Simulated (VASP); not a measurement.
# YN: molecular dynamics

How do the atoms of YN move at these temperatures? The start is a cell from a database of measured crystal structures.

Program: VASP 6.6.1. Level of theory: PBE; plane waves and PAW (Y_sv, N). Results are calculated unless marked as measured.

## Step 1: The starting structure

Symmetry: Fm-3m, No. 225, cubic system. The conventional cell has a = 4.877 Å, b = 4.877 Å, c = 4.877 Å, α = 90.00°, β = 90.00°, γ = 90.00°. Y has 6 N at 2.44 Å nearest. Nearest to N lie 6 Y at 2.44 Å. Farther neighbours and most contacts between anions are not listed.

As a file:

```cif
data_structure
_symmetry_space_group_name_H-M 'Fm-3m'
_symmetry_Int_Tables_number 225
_cell_length_a 4.8770
_cell_length_b 4.8770
_cell_length_c 4.8770
_cell_angle_alpha 90.000
_cell_angle_beta 90.000
_cell_angle_gamma 90.000
_cell_volume 116.00
loop_
_atom_site_label
_atom_site_type_symbol
_atom_site_symmetry_multiplicity
_atom_site_Wyckoff_symbol
_atom_site_fract_x
_atom_site_fract_y
_atom_site_fract_z
_atom_site_occupancy
Y1 Y 4 a 0.00000 0.00000 0.00000 1
N1 N 4 b 0.50000 0.00000 0.00000 1
```

## Step 2: Relax the host

First cell and atoms are relaxed at a raised cutoff, so that later runs start from this functional's own cell.

File INCAR:

```
SYSTEM = YN
PREC = Accurate
ENCUT = 520
EDIFF = 1E-06
NELM = 120
ISMEAR = 0
SIGMA = 0.1
LREAL = .FALSE.
ALGO = Normal
GGA = PE
NBANDS = 14
LORBIT = 11
LWAVE = .FALSE.
LCHARG = .FALSE.
KPAR = 4
IBRION = 2
NSW = 40
ISIF = 3
EDIFFG = -0.02
POTIM = 0.4
```

File POSCAR:

```
YN
1.0
    0.0000000000      2.4385000000      2.4385000000
    2.4385000000      0.0000000000      2.4385000000
    2.4385000000      2.4385000000      0.0000000000
Y N
1 1
Direct
    0.0000000000      0.0000000000      0.0000000000
    0.5000000000      0.5000000000      0.5000000000
```

File KPOINTS:

```
Automatic mesh
0
Gamma
7 7 7
0 0 0
```

The projector-augmented-wave data sets are Y_sv and N (PBE family, release 64).

On the command line:

```bash
$ mpirun -np 4 vasp_std
```

What it wrote:

```text
[banner, memory and clock lines left out]
running    4 mpi-ranks, on    1 nodes
 distrk:  each k-point on    1 cores,    4 groups
 distr:  one band on    1 cores,    1 groups

 POSCAR found type information on POSCAR Y N
 POSCAR found :  2 types and       2 ions
 LDA part: xc-table for (Slater+PW92), standard interpolation
 POSCAR, INCAR and KPOINTS ok, starting setup
 FFT: planning ... GRIDC
 FFT: planning ... GRID_SOFT
 FFT: planning ... GRID
 WAVECAR not read
 entering main loop
       N       E                     dE             d eps       ncg     rms          rms(c)
DAV:   1     0.538142815820E+02    0.53814E+02   -0.85295E+03   560   0.115E+03
DAV:   2    -0.187634651677E+02   -0.72578E+02   -0.65993E+02   732   0.240E+02
DAV:   3    -0.218456011440E+02   -0.30821E+01   -0.30667E+01   666   0.417E+01
DAV:   4    -0.219158149278E+02   -0.70214E-01   -0.70190E-01   658   0.629E+00
DAV:   5    -0.219188007265E+02   -0.29858E-02   -0.29857E-02   716   0.101E+00    0.314E+01
DAV:   6    -0.184359431345E+02    0.34829E+01   -0.10111E+01   634   0.265E+01    0.335E+01
DAV:   7    -0.182457336595E+02    0.19021E+00   -0.86601E-01   658   0.706E+00    0.242E+01
DAV:   8    -0.182411613119E+02    0.45723E-02   -0.28208E-01   772   0.475E+00    0.974E+00
DAV:   9    -0.182201459961E+02    0.21015E-01   -0.36776E-02   662   0.189E+00    0.132E+00
DAV:  10    -0.182206040219E+02   -0.45803E-03   -0.24558E-03   662   0.428E-01    0.510E-01
DAV:  11    -0.182206613707E+02   -0.57349E-04   -0.18689E-04   632   0.127E-01    0.142E-01
DAV:  12    -0.182206591490E+02    0.22217E-05   -0.37522E-05   642   0.442E-02    0.197E-02
DAV:  13    -0.182206599881E+02   -0.83914E-06   -0.13843E-06   510   0.128E-02
   1 F= -.18220660E+02 E0= -.18220547E+02  d E =-.182207E+02
 curvature:   0.00 expect dE= 0.000E+00 dE for cont linesearch  0.000E+00
 trial: gam= 0.00000 g(F)=  0.300E-62 g(S)=  0.154E-01 ort = 0.000E+00 (trialstep = 0.100E+01)
 search vector abs. value=  0.154E-01
 bond charge predicted
       N       E                     dE             d eps       ncg     rms          rms(c)
DAV:   1    -0.183040949466E+02   -0.83436E-01   -0.16720E+00   874   0.966E+00    0.291E+00
DAV:   2    -0.182319666355E+02    0.72128E-01   -0.12608E-01   738   0.269E+00    0.126E+00
DAV:   3    -0.182192006476E+02    0.12766E-01   -0.69965E-02   914   0.161E+00    0.131E+00
DAV:   4    -0.182200044267E+02   -0.80378E-03   -0.41678E-03   784   0.450E-01    0.887E-01
DAV:   5    -0.182226381237E+02   -0.26337E-02   -0.28709E-03   896   0.301E-01    0.777E-02
DAV:   6    -0.182227000181E+02   -0.61894E-04   -0.28665E-04   856   0.103E-01    0.590E-02
DAV:   7    -0.182227433059E+02   -0.43288E-04   -0.55124E-05   862   0.554E-02    0.273E-03
DAV:   8    -0.182227432907E+02    0.15182E-07   -0.19844E-06   532   0.870E-03
   2 F= -.18222743E+02 E0= -.18222687E+02  d E =-.208330E-02
 trial-energy change:   -0.002083  1 .order   -0.002246   -0.015387    0.010895
 step:   0.5764(harm=  0.5855)  dis= 0.00000  next Energy=   -18.225063 (dE=-0.440E-02)
 bond charge predicted
       N       E                     dE             d eps       ncg     rms          rms(c)
DAV:   1    -0.182394598242E+02   -0.16717E-01   -0.29979E-01   876   0.411E+00    0.123E+00
DAV:   2    -0.182268799582E+02    0.12580E-01   -0.20643E-02   706   0.110E+00    0.502E-01
DAV:   3    -0.182244767531E+02    0.24032E-02   -0.11340E-02   900   0.676E-01    0.552E-01
DAV:   4    -0.182245684995E+02   -0.91746E-04   -0.85145E-04   826   0.202E-01    0.371E-01
DAV:   5    -0.182250227811E+02   -0.45428E-03   -0.52275E-04   918   0.126E-01    0.402E-02
DAV:   6    -0.182250242054E+02   -0.14243E-05   -0.45828E-05   798   0.506E-02    0.432E-02
DAV:   7    -0.182250380637E+02   -0.13858E-04   -0.13305E-05   862   0.294E-02    0.155E-03
DAV:   8    -0.182250379686E+02    0.95086E-07   -0.37001E-07   374   0.501E-03
   3 F= -.18225038E+02 E0= -.18224962E+02  d E =-.437798E-02
 curvature:  -0.29 expect dE=-0.523E-07 dE for cont linesearch -0.523E-07
 trial: gam=-0.00340 g(F)=  0.266E-62 g(S)=  0.179E-06 ort = 0.524E-04 (trialstep = 0.915E+00)
 search vector abs. value=  0.102E-09
 reached required accuracy - stopping structural energy minimisation
```

The job ended after 29 s (4 MPI ranks of AMD EPYC 7R43, shared host; peak memory 0.58 GiB; 1.9 min of CPU time).

Lines that name or quote the potential files are left out of all logs, and their timing lines are given in words.

OUTCAR, selected parts (step 2):

```text
ion  position               nearest neighbor table
   1  0.000  0.000  0.000-   2 2.44   2 2.44   2 2.44   2 2.44   2 2.44   2 2.44
   2  0.500  0.500  0.500-   1 2.44   1 2.44   1 2.44   1 2.44   1 2.44   1 2.44

  LATTYP: Found a face centered cubic cell.
 ALAT       =     4.8770000000

 Subroutine GETGRP returns: Found 48 space group operations
 (whereof 48 operations were pure point group operations)

The static configuration has the point symmetry O_h .

 Found     20 irreducible k-points:

   k-points           NKPTS =     20   k-points in BZ     NKDIM =     20   number of bands    NBANDS=     14

   dimension x,y,z NGX =    28 NGY =   28 NGZ =   28
   dimension x,y,z NGXF=    56 NGYF=   56 NGZF=   56

   ENCUT  =  520.0 eV  38.22 Ry    6.18 a.u.   6.41  6.41  6.41*2*pi/ulx,y,z

   NELECT =      16.0000    total number of electrons

 k-points in reciprocal lattice and weights: Automatic mesh
   0.00000000  0.00000000  0.00000000       0.003
   0.14285714  0.00000000  0.00000000       0.023
   0.28571429  0.00000000  0.00000000       0.023
   0.42857143  0.00000000  0.00000000       0.023
   0.14285714  0.14285714  0.00000000       0.017
   0.28571429  0.14285714  0.00000000       0.070
   0.42857143  0.14285714  0.00000000       0.070
  -0.42857143  0.14285714  0.00000000       0.070
  -0.28571429  0.14285714  0.00000000       0.070
[...]
-0.42857143  0.42857143  0.14285714       0.070
  -0.28571429  0.42857143  0.14285714       0.070

 average (electrostatic) potential at core
       1 -34.7230       2 -62.7097

 E-fermi :   4.2396

 k-point     1 :       0.0000    0.0000    0.0000
  band No.  band energies     occupation
    ...
      4     -16.4325      2.00000
      5      -8.7876      2.00000
      6       4.1011      1.94996
      7       4.1011      1.94996
      8       4.1011      1.94996
      9       7.2194      0.00000
     10       7.2194      0.00000
     11       7.2194      0.00000
     12       8.1609      0.00000
     13       9.1748      0.00000
    ...

 k-point     2 :       0.1429    0.0000    0.0000
  band No.  band energies     occupation
    ...
      4     -16.4481      2.00000
      5      -8.4566      2.00000
      6       2.9829      2.00000
      7       3.4875      2.00000
      8       3.4875      2.00000
      9       7.3584      0.00000
     10       7.6954      0.00000
     11       7.6954      0.00000
     12       9.2353      0.00000
     13      10.1296      0.00000
    ...

 k-point     3 :       0.2857    0.0000    0.0000
  band No.  band energies     occupation
    ...
      4     -16.4827      2.00000
      5      -7.7340      2.00000
      6       1.2876      2.00000
      7       2.5300      2.00000
      8       2.5300      2.00000
      9       7.9573      0.00000
     10       8.8830      0.00000
     11       8.8830      0.00000
     12      10.9120      0.00000
     13      12.0790      0.00000
    ...

  Total        0.0017564      0.0017564      0.0017564      0.0000000      0.0000000     -0.0000000
  in kB        0.0953856      0.0953856      0.0953856      0.0000000      0.0000000     -0.0000000
  external PRESSURE =       0.0953856 kB  Pullay stress =       0.0000000 kB

  energy-cutoff  :      520.00
  volume of cell :       29.50
      direct lattice vectors                 reciprocal lattice vectors
     0.000000000  2.452483041  2.452483041    -0.203875008  0.203875008  0.203875008
     2.452483041  0.000000000  2.452483041     0.203875008 -0.203875008  0.203875008
     2.452483041  2.452483041  0.000000000     0.203875008  0.203875008 -0.203875008

 POSITION                                       TOTAL-FORCE (eV/Angst)
 -----------------------------------------------------------------------------------
      0.00000      0.00000      0.00000        -0.000000     -0.000000      0.000000
      2.45248      2.45248      2.45248         0.000000      0.000000     -0.000000
 -----------------------------------------------------------------------------------
    total drift:                                0.000000      0.000000      0.000000

  FREE ENERGIE OF THE ION-ELECTRON SYSTEM (eV)
  ---------------------------------------------------
  free  energy   TOTEN  =       -18.2250379686 eV

  energy  without entropy=      -18.2248855139  energy(sigma->0) =      -18.22496174

 reached required accuracy - stopping structural energy minimisation

 total charge
# of ion       s       p       d       f       tot
--------------------------------------------------
    1        2.192   6.527   1.047   0.092   9.857
    2        1.244   2.409   0.000   0.000   3.653
--------------------------------------------------
tot          3.436   8.936   1.047   0.092  13.510

[... 3 further parts left out ...]
```

CONTCAR:

```
YN
   1.00000000000000
     0.0000000000000000    2.4524830407365386    2.4524830407365386
     2.4524830407365386    0.0000000000000000    2.4524830407365386
     2.4524830407365386    2.4524830407365386    0.0000000000000000
  Y               N
     1     1
Direct
     0.0000000000000000    0.0000000000000000    0.0000000000000000
     0.5000000000000000    0.5000000000000000    0.5000000000000000
```

The gap is read on the k-mesh alone, so it is an upper bound where the band edges lie off the mesh. The run keeps the 48 symmetry operations of its start, so it cannot find a distortion of lower symmetry.

Relaxation path:

```csv
step,energy less that of the first step (eV),largest force (eV/Å),pressure (GPa),volume (Å³)
1,0.0000,0.0000,2.85,29.00
2,-0.0021,0.0000,-1.96,29.87
3,-0.0044,0.0000,0.01,29.50
```

```csv
"conventional cell, symmetrised",before,after,change
a (Å),4.877,4.905,+0.6 %
b (Å),4.877,4.905,+0.6 %
c (Å),4.877,4.905,+0.6 %
volume (Å³/atom),14.50,14.75,+1.7 %
```

The relaxed structure:

```xyz
2
Lattice="0.0000 2.4525 2.4525 2.4525 0.0000 2.4525 2.4525 2.4525 0.0000" Properties=species:S:1:pos:R:3 pbc="T T T"
Y     0.0000    0.0000    0.0000
N     2.4525    2.4525    2.4525
```

This step gave:

```
electronic cycles                               : 29
electrons                                       : 16
free energy (TOTEN)                             : -18.23 eV
energy at zero smearing                         : -18.22 eV
Fermi energy                                    : 4.240 eV
labelled metallic, from the levels on this mesh : no
gap on the k-mesh                               : 0.2970 eV
least direct gap on the k-mesh                  : 0.7209 eV
```

The run ended after 3 ionic steps, 0.004 eV below its first step, once forces and stress met EDIFFG = -0.02.

(Part 1 of 3 ends here.)

[Lines on the potential files, build, host, timing and source positions are cut from VASP's logs without a mark.]

[Logs are printed without paths, hosts, clocks, repeated set-up lines and the standing remarks that a program may print on its own settings, such as how far it seeks lower states.]

[Hosts, paths, dates, database ids (printed as entryN), source tags and the programs' standing remarks are cut or masked in the printed files.]

[Runs that stopped without an error message from VASP are left out.]
